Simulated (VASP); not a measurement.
LaSb:

```xyz
2
Lattice="0.0000 3.2261 3.2261 3.2261 0.0000 3.2261 3.2261 3.2261 0.0000" Properties=species:S:1:pos:R:3 pbc="T T T"
La    0.0000    0.0000    0.0000
Sb    3.2261    3.2261    3.2261
```

Base run:

| Quantity | Value |
| --- | --- |
| Program | VASP 6.6.1 |
| Functional | PBE |
| Potentials or basis | VASP PAW PBE potentials, release 64 (La, Sb) |
| Cutoff | 520 eV |
| k mesh | 10 × 10 × 10 |
| Occupations | methfessel-paxton, width 0.1 eV |
| Spin | no spin polarisation |

Its results: pressure 2.5 GPa.

Question: The run is repeated on the same cell with these changes: functional from PBE to r2SCAN. What comes out?

Answer: Pressure 3.0 GPa.

Caveats: the PAW data sets were made with another functional, which shifts forces and pressure a little (some runs).

Timing: of two timed runs behind this (inputs of 2 atoms), the shorter took 68 s of wall time and the longer 4.7 min, on one MPI rank of Intel Xeon 6975P-C (Granite Rapids). The hosts were shared with other jobs, which can slow a run.
